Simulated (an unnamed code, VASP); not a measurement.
**BAs: VASP beside the unnamed code**

Wanted: the spread between two codes on one cell, functional and k mesh.

Calculated with the unnamed code; plane waves, with VASP 6.6.1 beside it; zone-centre phonons at LDA.

## 1. The structure

It takes space group F-43m (No. 216, cubic). The conventional cell has a = 4.789 Å, b = 4.789 Å, c = 4.789 Å, α = 90.00°, β = 90.00°, γ = 90.00°. Nearest to As lie 4 B at 2.07 Å. Nearest to B lie 4 As at 2.07 Å. Farther neighbours are not listed.

Coordinates:

```cif
data_structure
_symmetry_space_group_name_H-M 'P 1'
_symmetry_Int_Tables_number 1
_cell_length_a 3.3867
_cell_length_b 3.3867
_cell_length_c 3.3867
_cell_angle_alpha 60.000
_cell_angle_beta 60.000
_cell_angle_gamma 60.000
_cell_volume 27.47
loop_
_atom_site_label
_atom_site_type_symbol
_atom_site_fract_x
_atom_site_fract_y
_atom_site_fract_z
_atom_site_occupancy
As1 As 0.75000 0.75000 0.75000 1
B2 B 0.00000 0.00000 0.00000 1
```

## 2. VASP: zone-centre phonons, LDA

Second derivatives magnify differences that forces hide, and they need a tight electronic threshold.

Lines of VASP's logs that name or quote its potential files are left out.

Contents of INCAR:

```
SYSTEM = BAs
PREC = Accurate
ENCUT = 500
EDIFF = 1E-08
NELM = 100
ISMEAR = 0
SIGMA = 0.03
LREAL = .FALSE.
ALGO = Normal
GGA = CA
NBANDS = 10
LORBIT = 11
LWAVE = .FALSE.
LCHARG = .FALSE.
KPAR = 4
IBRION = 8
LEPSILON = .TRUE.
LPEAD = .TRUE.
ISIF = 2
```

Contents of POSCAR:

```
BAs
1.0
    0.0000000000      2.3947341337      2.3947341337
    2.3947341337      0.0000000000      2.3947341337
    2.3947341337      2.3947341337      0.0000000000
As B
1 1
Direct
    0.7500000000      0.7500000000      0.7500000000
    0.0000000000      0.0000000000      0.0000000000
```

Contents of KPOINTS:

```
Automatic mesh
0
Gamma
16 16 16
0 0 0
```

PAW data sets: As and B (LDA family, release 64).

The run is started by

```console
> mpirun -np 4 vasp_std
```

Numbers of over 12 decimals in the logs are rounded to 6 here.

What it wrote:

```text
[banner, memory and clock lines left out]
running    4 mpi-ranks, on    1 nodes
 distrk:  each k-point on    1 cores,    4 groups
 distr:  one band on    1 cores,    1 groups

 POSCAR found type information on POSCAR AsB
 POSCAR found :  2 types and       2 ions
 LDA part: xc-table for (Slater(with rela. corr.)+CA(PZ))
 , standard interpolation
 POSCAR, INCAR and KPOINTS ok, starting setup
 FFT: planning ... GRIDC
 FFT: planning ... GRID_SOFT
 FFT: planning ... GRID
 WAVECAR not read
 entering main loop
       N       E                     dE             d eps       ncg     rms          rms(c)
DAV:   1     0.106934991402E+02    0.10693E+02   -0.36926E+03  2900   0.678E+02
DAV:   2    -0.129153589587E+02   -0.23609E+02   -0.22390E+02  3982   0.105E+02
DAV:   3    -0.136203117729E+02   -0.70495E+00   -0.70348E+00  3446   0.179E+01
DAV:   4    -0.136224149342E+02   -0.21032E-02   -0.21030E-02  3522   0.109E+00
DAV:   5    -0.136224183715E+02   -0.34373E-05   -0.34373E-05  3378   0.443E-02    0.495E+00
DAV:   6    -0.130066176827E+02    0.61580E+00   -0.17211E+00  3128   0.564E+00    0.235E+00
DAV:   7    -0.129292407768E+02    0.77377E-01   -0.18771E-01  3520   0.233E+00    0.882E-01
DAV:   8    -0.129162308045E+02    0.13010E-01   -0.24021E-02  3150   0.858E-01    0.997E-02
DAV:   9    -0.129162542315E+02   -0.23427E-04   -0.72059E-04  3356   0.178E-01    0.556E-02
DAV:  10    -0.129162613398E+02   -0.71083E-05   -0.85175E-05  3136   0.555E-02    0.134E-02
DAV:  11    -0.129162627383E+02   -0.13985E-05   -0.14864E-06  3530   0.919E-03    0.121E-02
DAV:  12    -0.129162625815E+02    0.15679E-06   -0.82405E-07  3224   0.400E-03    0.274E-03
DAV:  13    -0.129162625839E+02   -0.23555E-08   -0.31299E-08  3330   0.128E-03
   1 F= -.12916263E+02 E0= -.12916263E+02  d E =-.486723E-14
 Linear response reoptimize wavefunctions to high precision
DAV:   1    -0.129162625832E+02    0.69764E-09   -0.56518E-09  3222   0.349E-04
DAV:   2    -0.129162625832E+02   -0.11880E-10   -0.13874E-10  1826   0.978E-05
 Linear response to external field (no local field effect), progress :
  Direction:   1
       N       E                     dE             d eps       ncg     rms          rms(c)
RMM:   1    -0.839351453157E+00   -0.83935E+00   -0.38773E+00  1680   0.336E+00
RMM:   2    -0.860064814157E+00   -0.20713E-01   -0.88466E-03  1740   0.468E-01
RMM:   3    -0.860096507778E+00   -0.31694E-04   -0.49031E-05  1740   0.304E-02
RMM:   4    -0.860096863422E+00   -0.35564E-06   -0.33086E-07  1737   0.262E-03
RMM:   5    -0.860096868054E+00   -0.46315E-08   -0.21416E-10  1315   0.255E-04
 change of polarisation eV/A/(eV/A) component  1 :     1.720     0.941     0.194
 dielectric tensor                  component  1 :    12.333     6.198     1.275
 Linear response to external field (no local field effect), progress :
  Direction:   2
       N       E                     dE             d eps       ncg     rms          rms(c)
RMM:   1    -0.863400580997E+00   -0.86340E+00   -0.39560E+00  1696   0.343E+00
RMM:   2    -0.884876271082E+00   -0.21476E-01   -0.98928E-03  1740   0.484E-01
RMM:   3    -0.884914530995E+00   -0.38260E-04   -0.57490E-05  1740   0.316E-02
RMM:   4    -0.884914987731E+00   -0.45674E-06   -0.40739E-07  1735   0.276E-03
RMM:   5    -0.884914992126E+00   -0.43950E-08   -0.44141E-10  1295   0.266E-04
 change of polarisation eV/A/(eV/A) component  2 :     0.941     1.770    -0.284
 dielectric tensor                  component  2 :     6.200    12.660    -1.869
 Linear response to external field (no local field effect), progress :
  Direction:   3
       N       E                     dE             d eps       ncg     rms          rms(c)
RMM:   1    -0.341091854459E+00   -0.34109E+00   -0.14937E+00  1604   0.232E+00
RMM:   2    -0.350229357292E+00   -0.91375E-02   -0.34244E-03  1740   0.319E-01
RMM:   3    -0.350247145966E+00   -0.17789E-04   -0.19727E-05  1740   0.219E-02
RMM:   4    -0.350247273058E+00   -0.12709E-06   -0.16431E-07  1730   0.193E-03
RMM:   5    -0.350247273447E+00   -0.38929E-09   -0.30513E-09  1257   0.198E-04
 change of polarisation eV/A/(eV/A) component  3 :     0.193    -0.284     0.700
 dielectric tensor                  component  3 :     1.271    -1.870     5.615
 Linear response to external field, progress :
  Direction:   1
       N       E                     dE             d eps       ncg     rms          rms(c)
RMM:   1    -0.681297853457E+00   -0.68130E+00   -0.31092E+00  7033   0.303E+00
RMM:   2    -0.698369317750E+00   -0.17071E-01   -0.73593E-03  7452   0.423E-01    0.128E+00
RMM:   3    -0.682311440651E+00    0.16058E-01   -0.66311E-03 18632   0.465E-01    0.737E-01
RMM:   4    -0.705368698322E+00   -0.23057E-01   -0.87474E-03 22657   0.552E-01    0.729E-02
RMM:   5    -0.708739288397E+00   -0.33706E-02   -0.14129E-04 19795   0.747E-02    0.896E-03
RMM:   6    -0.708864791530E+00   -0.12550E-03   -0.94941E-07 22987   0.704E-03    0.470E-03
RMM:   7    -0.708930946764E+00   -0.66155E-04   -0.15848E-07 22121   0.307E-03    0.306E-04
RMM:   8    -0.708940962354E+00   -0.10016E-04   -0.19879E-09 24080   0.246E-04    0.116E-04
RMM:   9    -0.708936718220E+00    0.42441E-05   -0.36142E-10 21403   0.100E-04    0.256E-05
RMM:  10    -0.708937202979E+00   -0.48476E-06   -0.98240E-09 16000   0.243E-05    0.369E-06
 change of polarisation eV/A/(eV/A) component  1 :     1.330     0.309     0.187
 dielectric tensor                  component  1 :     9.759     2.037     1.232
 Linear response to external field, progress :
  Direction:   2
       N       E                     dE             d eps       ncg     rms          rms(c)
RMM:   1    -0.681300388794E+00   -0.68130E+00   -0.31093E+00  7033   0.303E+00
RMM:   2    -0.698369211848E+00   -0.17069E-01   -0.73692E-03  7452   0.423E-01    0.128E+00
RMM:   3    -0.682311568417E+00    0.16058E-01   -0.66315E-03 18631   0.465E-01    0.737E-01
RMM:   4    -0.705367249063E+00   -0.23056E-01   -0.87477E-03 22656   0.552E-01    0.729E-02
RMM:   5    -0.708740399967E+00   -0.33732E-02   -0.14144E-04 19797   0.747E-02    0.896E-03
RMM:   6    -0.708864592678E+00   -0.12419E-03   -0.96639E-07 22985   0.704E-03    0.470E-03
RMM:   7    -0.708931442048E+00   -0.66849E-04   -0.16210E-07 22134   0.307E-03    0.306E-04
RMM:   8    -0.708940128987E+00   -0.86869E-05   -0.43767E-09 24071   0.246E-04    0.116E-04
RMM:   9    -0.708936258228E+00    0.38708E-05   -0.42413E-09 21409   0.100E-04    0.256E-05
RMM:  10    -0.708936107736E+00    0.15049E-06    0.37859E-09 15999   0.241E-05    0.360E-06
 change of polarisation eV/A/(eV/A) component  2 :     0.213     1.330     0.217
 dielectric tensor                  component  2 :     1.402     9.759     1.432
 Linear response to external field, progress :
  Direction:   3
       N       E                     dE             d eps       ncg     rms          rms(c)
RMM:   1    -0.681293355894E+00   -0.68129E+00   -0.31092E+00  7033   0.303E+00
RMM:   2    -0.698369494512E+00   -0.17076E-01   -0.73572E-03  7452   0.423E-01    0.128E+00
RMM:   3    -0.682311440247E+00    0.16058E-01   -0.66299E-03 18633   0.465E-01    0.737E-01
RMM:   4    -0.705368417512E+00   -0.23057E-01   -0.87463E-03 22654   0.552E-01    0.729E-02
RMM:   5    -0.708740568736E+00   -0.33722E-02   -0.14133E-04 19795   0.747E-02    0.896E-03
RMM:   6    -0.708866454855E+00   -0.12589E-03   -0.93876E-07 22983   0.704E-03    0.470E-03
RMM:   7    -0.708930570054E+00   -0.64115E-04   -0.15586E-07 22126   0.307E-03    0.306E-04
RMM:   8    -0.708939761987E+00   -0.91919E-05   -0.22047E-09 24077   0.246E-04    0.116E-04
RMM:   9    -0.708937029894E+00    0.27321E-05    0.15204E-10 21403   0.100E-04    0.256E-05
RMM:  10    -0.708937762288E+00   -0.73239E-06    0.11100E-09 15995   0.243E-05    0.360E-06
 change of polarisation eV/A/(eV/A) component  3 :     0.183     0.313     1.330
 dielectric tensor                  component  3 :     1.207     2.064     9.759
 Linear response DOF=           2
 Linear response progress:
  Degree of freedom:   1/  2
       N       E                     dE             d eps       ncg     rms          rms(c)
RMM:   1    -0.401093586892E-01   -0.40109E-01    0.32213E-02 29945   0.115E+00
RMM:   2    -0.380150774558E-01    0.20943E-02   -0.12235E-03 19728   0.216E-01    0.959E-02
RMM:   3    -0.378643506498E-01    0.15073E-03   -0.70303E-05 21145   0.271E-02    0.561E-02
RMM:   4    -0.378750713200E-01   -0.10721E-04   -0.68137E-05 20850   0.301E-02    0.314E-03
RMM:   5    -0.378671598966E-01    0.79114E-05   -0.36580E-06 21696   0.274E-03    0.816E-04
RMM:   6    -0.378640066440E-01    0.31533E-05    0.15947E-07 21554   0.497E-04    0.148E-04
RMM:   7    -0.378630843661E-01    0.92228E-06    0.22123E-07 22155   0.108E-04    0.392E-05
RMM:   8    -0.378630241525E-01    0.60214E-07    0.14855E-07 21588   0.339E-05    0.149E-05
RMM:   9    -0.378630336927E-01   -0.95402E-08    0.13476E-07 22817   0.192E-05    0.719E-07
RMM:  10    -0.378630216753E-01    0.12017E-07    0.14398E-07 16923   0.142E-05    0.272E-07
RMM:  11    -0.378630768844E-01   -0.55209E-07    0.11898E-07 14664   0.143E-05    0.944E-08
 first order change of Fermi-energy   0.68642E-04
 force on displaced ion       1 direction 1 : -16.032   0.000   0.000
 Born effective charge ion    1 direction 1 :   0.474   0.000   0.000
 Linear response progress:
  Degree of freedom:   2/  2
       N       E                     dE             d eps       ncg     rms          rms(c)
RMM:   1    -0.430396236015E-01   -0.43040E-01    0.20497E-03 29460   0.108E+00
RMM:   2    -0.402403111376E-01    0.27993E-02   -0.99789E-04 19457   0.216E-01    0.971E-02
RMM:   3    -0.402940969283E-01   -0.53786E-04   -0.84540E-05 20565   0.644E-02    0.511E-02
RMM:   4    -0.405591989974E-01   -0.26510E-03   -0.87193E-05 20143   0.593E-02    0.743E-03
RMM:   5    -0.405387410271E-01    0.20458E-04    0.19658E-06 21257   0.679E-03    0.678E-04
RMM:   6    -0.405365049037E-01    0.22361E-05    0.18293E-07 21220   0.538E-04    0.267E-04
RMM:   7    -0.405358260025E-01    0.67890E-06    0.71287E-08 21607   0.244E-04    0.470E-05
RMM:   8    -0.405359744990E-01   -0.14850E-06   -0.27142E-09 22040   0.432E-05    0.122E-05
RMM:   9    -0.405358972513E-01    0.77248E-07   -0.55551E-09 22461   0.220E-05    0.183E-06
RMM:  10    -0.405358668792E-01    0.30372E-07    0.91814E-10 20481   0.131E-05    0.354E-07
RMM:  11    -0.405359141179E-01   -0.47239E-07    0.20019E-09 14888   0.121E-05    0.680E-08
 first order change of Fermi-energy   0.18144E-03
 force on displaced ion       2 direction 1 : -16.035   0.000   0.000
 Born effective charge ion    2 direction 1 :  -0.474   0.000   0.000
 Born effective charges drift removed
 Linear response finished
```

OUTCAR, selected parts (step 2):

```text
ion  position               nearest neighbor table
   1  0.750  0.750  0.750-   2 2.07   2 2.07   2 2.07   2 2.07
   2  0.000  0.000  0.000-   1 2.07   1 2.07   1 2.07   1 2.07

  LATTYP: Found a face centered cubic cell.
 ALAT       =     4.7894682674

 Subroutine GETGRP returns: Found 24 space group operations
 (whereof 24 operations were pure point group operations)

The static configuration has the point symmetry T_d .

 Found    145 irreducible k-points:

   k-points           NKPTS =    145   k-points in BZ     NKDIM =    145   number of bands    NBANDS=     10

   dimension x,y,z NGX =    28 NGY =   28 NGZ =   28
   dimension x,y,z NGXF=    56 NGYF=   56 NGZF=   56

   ENCUT  =  500.0 eV  36.75 Ry    6.06 a.u.   6.17  6.17  6.17*2*pi/ulx,y,z

   NELECT =       8.0000    total number of electrons

 k-points in reciprocal lattice and weights: Automatic mesh
   0.00000000  0.00000000  0.00000000       0.000
   0.06250000  0.00000000  0.00000000       0.002
   0.12500000  0.00000000  0.00000000       0.002
   0.18750000  0.00000000  0.00000000       0.002
   0.25000000  0.00000000  0.00000000       0.002
   0.31250000  0.00000000  0.00000000       0.002
   0.37500000  0.00000000  0.00000000       0.002
   0.43750000  0.00000000  0.00000000       0.002
   0.50000000  0.00000000  0.00000000       0.001
[...]
-0.31250000  0.50000000  0.18750000       0.003
  -0.25000000  0.50000000  0.25000000       0.001

 average (electrostatic) potential at core
       1 -52.0763       2 -32.0505

  Total       -0.7058435     -0.7058435     -0.7058435     -0.0000000      0.0000000      0.0000000
  in kB      -41.1734354    -41.1734354    -41.1734354     -0.0000000      0.0000000      0.0000000
  external PRESSURE =     -41.1734354 kB  Pullay stress =       0.0000000 kB

  energy-cutoff  :      500.00
  volume of cell :       27.47
      direct lattice vectors                 reciprocal lattice vectors
     0.000000000  2.394734134  2.394734134    -0.208791445  0.208791445  0.208791445
     2.394734134  0.000000000  2.394734134     0.208791445 -0.208791445  0.208791445
     2.394734134  2.394734134  0.000000000     0.208791445  0.208791445 -0.208791445

 POSITION                                       TOTAL-FORCE (eV/Angst)
 -----------------------------------------------------------------------------------
      3.59210      3.59210      3.59210        -0.000000     -0.000000     -0.000000
      0.00000      0.00000      0.00000         0.000000      0.000000      0.000000
 -----------------------------------------------------------------------------------
    total drift:                                0.000000      0.000000      0.000000

 MACROSCOPIC STATIC DIELECTRIC TENSOR (including local field effects in DFT)
 ------------------------------------------------------
           9.759324     0.000000    -0.000000
          -0.000000     9.759324    -0.000000
           0.000000     0.000000     9.759324
 ------------------------------------------------------

 PIEZOELECTRIC TENSOR (including local field effects)  for field in x, y, z        (C/m^2)
          XX          YY          ZZ          XY          YZ          ZX
  --------------------------------------------------------------------------------
  x    -0.00000     0.00000     0.00000     0.00000    -0.07599     0.00000
  y    -0.00000     0.00000    -0.00000     0.00000     0.00000    -0.07599
  z    -0.00000    -0.00000    -0.00000    -0.07599     0.00000     0.00000

 BORN EFFECTIVE CHARGES (including local field effects) (in |e|, cummulative output)
 ---------------------------------------------------------------------------------
 ion    1
    1     0.47220     0.00000     0.00000
    2     0.00000     0.47220     0.00000
    3     0.00000     0.00000     0.47220
 ion    2
    1    -0.47220     0.00000     0.00000
    2     0.00000    -0.47220     0.00000
    3     0.00000     0.00000    -0.47220

 Eigenvectors and eigenvalues of the dynamical matrix
 ----------------------------------------------------

   1 f  =   20.366564 THz   127.966897 2PiTHz  679.355457 cm-1    84.229304 meV
             X         Y         Z           dx          dy          dz
      3.592101  3.592101  3.592101    -0.078503   -0.346288    0.000000
      0.000000  0.000000  0.000000     0.206682    0.911704    0.000000

   2 f  =   20.366564 THz   127.966897 2PiTHz  679.355457 cm-1    84.229304 meV
             X         Y         Z           dx          dy          dz
      3.592101  3.592101  3.592101     0.000000    0.000000   -0.355075
      0.000000  0.000000  0.000000     0.000000   -0.000000    0.934838

   3 f  =   20.366564 THz   127.966897 2PiTHz  679.355457 cm-1    84.229304 meV
             X         Y         Z           dx          dy          dz
      3.592101  3.592101  3.592101    -0.346288    0.078503   -0.000000
      0.000000  0.000000  0.000000     0.911704   -0.206682   -0.000000

   4 f/i=    0.000700 THz     0.004401 2PiTHz    0.023364 cm-1     0.002897 meV
             X         Y         Z           dx          dy          dz
      3.592101  3.592101  3.592101     0.003388    0.203922    0.912319
      0.000000  0.000000  0.000000     0.001287    0.077454    0.346521

   5 f/i=    0.000700 THz     0.004401 2PiTHz    0.023364 cm-1     0.002897 meV
             X         Y         Z           dx          dy          dz
      3.592101  3.592101  3.592101     0.024258    0.911999   -0.203940
      0.000000  0.000000  0.000000     0.009214    0.346400   -0.077461

   6 f/i=    0.000700 THz     0.004401 2PiTHz    0.023364 cm-1     0.002897 meV
             X         Y         Z           dx          dy          dz
      3.592101  3.592101  3.592101    -0.934517    0.024412   -0.001986
      0.000000  0.000000  0.000000    -0.354953    0.009272   -0.000754

 MACROSCOPIC STATIC DIELECTRIC TENSOR IONIC CONTRIBUTION
 ------------------------------------------------------
           0.091621     0.000000     0.000000
           0.000000     0.091621     0.000000
           0.000000     0.000000     0.091621
 ------------------------------------------------------

 ELASTIC MODULI CONTR FROM IONIC RELAXATION (kBar)
 Direction    XX          YY          ZZ          XY          YZ          ZX
 --------------------------------------------------------------------------------
 XX          -0.0000      0.0000      0.0000      0.0000     -0.0000     -0.0000
 YY           0.0000     -0.0000     -0.0000      0.0000      0.0000     -0.0000
 ZZ           0.0000     -0.0000     -0.0000     -0.0000      0.0000     -0.0000
 XY           0.0000      0.0000     -0.0000   -142.7056      0.0000      0.0000
 YZ          -0.0000      0.0000      0.0000      0.0000   -142.7056      0.0000
 ZX          -0.0000     -0.0000     -0.0000      0.0000      0.0000   -142.7056
 --------------------------------------------------------------------------------

 PIEZOELECTRIC TENSOR IONIC CONTR  for field in x, y, z        (C/m^2)
          XX          YY          ZZ          XY          YZ          ZX
  --------------------------------------------------------------------------------
  x     0.00000    -0.00000    -0.00000     0.00000     0.10759     0.00000
  y     0.00000     0.00000     0.00000     0.00000     0.00000     0.10759
  z    -0.00000    -0.00000     0.00000     0.10759     0.00000     0.00000
```

[end of part 1 of 2]

[Lines on the potential files, build, host, timing and source positions are cut from VASP's logs without a mark.]

[Logs are printed without paths, hosts, clocks, repeated set-up lines and the standing remarks that a program may print on its own settings, such as how far it seeks lower states.]

[Hosts, paths, dates, database ids (printed as entryN), source tags and the programs' standing remarks are cut or masked in the printed files.]
